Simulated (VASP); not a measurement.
The system is CeMg6Mn.

```xyz
8
Lattice="4.5995 0.0000 0.0000 0.0000 3.1594 6.0821 0.0000 -3.1594 6.0821" Properties=species:S:1:pos:R:3 pbc="T T T"
Ce    2.2998    0.0000    8.6815
Mn    0.0000    0.0000    9.5090
Mg    2.2998    0.0000    1.9794
Mg    2.2998    1.5895    5.2522
Mg    2.2998   -1.5895    5.2522
Mg    0.0000    0.0000    3.8947
Mg    0.0000    1.5440    7.0439
Mg    0.0000   -1.5440    7.0439
```

The cell comes from a database or a generator and needn't be the stable form of this composition.

```yaml
Program: VASP 6.6.1
Task: single point
Functional: PBE
Potentials_or_basis: VASP PAW PBE potentials, release 64 (Ce, Mn_pv, Mg)
Cutoff: 520 eV
k_mesh: 6 × 5 × 5
Occupations: fermi-dirac, width 0.05 eV
Spin: collinear spin, ferromagnetic start
Starting_moments: "[1.0, 4.0, 0.0, 0.0, 0.0, 0.0, 0.0, 0.0] μB"
```

On this cell: pressure 1.3 GPa; largest force 0.321 eV/Å; net moment 1.13 μB per cell; site moments Ce -0.55; Mn +1.89; Mg -0.00, -0.01 μB; band gap on the k mesh none (metal or under the smearing width).

The same run follows on a disturbed copy (atoms moved at random, drawn with an rms of 0.05 Å):

```
Ce Mn Mg
1.0
     4.59952    0.00000    0.00000
     0.00000    3.15941    6.08212
     0.00000   -3.15941    6.08212
Ce Mn Mg
1 1 6
Direct
  0.49964 0.70637 0.71770
  0.00819 0.78984 0.77700
  0.49663 0.15347 0.16581
  0.50188 0.68910 0.17574
  0.50877 0.17899 0.68727
  0.00571 0.31520 0.32234
  0.99928 0.81111 0.34228
  0.99585 0.33508 0.82982
```

Task: What does the disturbed cell give?

Result: The energy (extrapolated to zero smearing) moves by +0.7 meV/atom; pressure 1.5 GPa; largest force 0.312 eV/Å; net moment 1.19 μB per cell; site moments Ce -0.56; Mn +1.97; Mg -0.00, -0.01 μB; band gap on the k mesh none (metal or under the smearing width).

Forces in eV/Å, atoms in the order of the input:
```
Ce  -0.160  0.185 -0.074
Mn   0.123 -0.133  0.254
Mg   0.078 -0.041 -0.013
Mg  -0.012 -0.155 -0.010
Mg  -0.130  0.104 -0.036
Mg  -0.069  0.046 -0.011
Mg   0.014  0.095  0.019
Mg   0.155 -0.101 -0.129
```

Stress tensor (GPa, compression positive):
```
 2.99  0.06  0.28
 0.06  0.55 -0.14
 0.28 -0.14  0.84
```

Caveats: the magnetic or orbital state may not be the lowest; spin-orbit coupling is left out, which moves the levels of the heavy elements; without U or exact exchange the f levels are misplaced, which can close gaps and shift moments and volumes.

Of two timed runs behind this (PBE single point; inputs of 8 atoms), the shorter took 13 min of wall time and the longer 28 min, on one MPI rank of AMD EPYC 9R45 (Zen 5). Launch command: `mpirun -np 1 vasp_std > vasp.out`. The hosts were shared, so the times are rough.
